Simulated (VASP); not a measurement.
Crystal: GdBRh3.

```
Gd B Rh
1.0
     4.18300    0.00000    0.00000
     0.00000    4.18300    0.00000
     0.00000    0.00000    4.18300
Gd B Rh
1 1 3
Direct
  0.00000 0.00000 0.00000
  0.50000 0.50000 0.50000
  0.00000 0.50000 0.50000
  0.50000 0.00000 0.50000
  0.50000 0.50000 0.00000
```

| Quantity | Value |
| --- | --- |
| Program | VASP 6.6.1 |
| Task | relaxation of cell and atoms |
| Functional | PBEsol |
| Dispersion | D3(BJ) |
| Potentials or basis | VASP PAW PBE potentials, release 64 (Gd, B, Rh_pv) |
| Cutoff | 600 eV |
| k mesh | 6 × 6 × 6 |
| Occupations | fermi-dirac, width 0.1 eV |
| Spin | collinear spin, ferromagnetic start |
| Starting moments | [7.0, 0.0, 0.0, 0.0, 0.0] μB |

At the start: pressure -8.5 GPa; volume 14.64 Å³/atom.

Where does the relaxation end?

Over 3 steps the energy falls by 17.1 meV/atom and the volume is 14.03 Å³/atom (-4.2 %); space group Pm-3m (No. 221, to 0.1 Å) before and after; moment 7.00 μB per cell.

The path:
| step | energy change (eV) | largest force (eV/Å) | pressure (GPa) | volume (Å³) |
| --- | --- | --- | --- | --- |
| 1 | 0.0000 | 0.0000 | -8.46 | 73.19 |
| 2 | 0.1644 | 0.0000 | 17.92 | 65.31 |
| 3 | -0.0857 | 0.0000 | -0.08 | 70.14 |

Final structure:
```cif
data_structure
_symmetry_space_group_name_H-M 'P 1'
_symmetry_Int_Tables_number 1
_cell_length_a 4.1241
_cell_length_b 4.1241
_cell_length_c 4.1241
_cell_angle_alpha 90.000
_cell_angle_beta 90.000
_cell_angle_gamma 90.000
_cell_volume 70.14
loop_
_atom_site_label
_atom_site_type_symbol
_atom_site_fract_x
_atom_site_fract_y
_atom_site_fract_z
_atom_site_occupancy
Gd1 Gd 0.00000 0.00000 0.00000 1
B1 B 0.50000 0.50000 0.50000 1
Rh1 Rh 0.00000 0.50000 0.50000 1
Rh2 Rh 0.50000 0.00000 0.50000 1
Rh3 Rh 0.50000 0.50000 0.00000 1
```

Caveat: the PAW data sets were made with another functional, which shifts forces and pressure a little; a cell with one magnetic atom can't hold antiferromagnetic order, which such compounds often take; semilocal functionals describe open f shells poorly, which spoils levels, moments and volumes.

Time and hardware: the PBEsol+D3(BJ) cell relaxation behind this (5 atoms in its input) needed 42 min on one MPI rank of AMD EPYC (Zen 3). Launch command: `mpirun -np 1 vasp_std > vasp.out`. The host was shared with other jobs, which can slow a run.
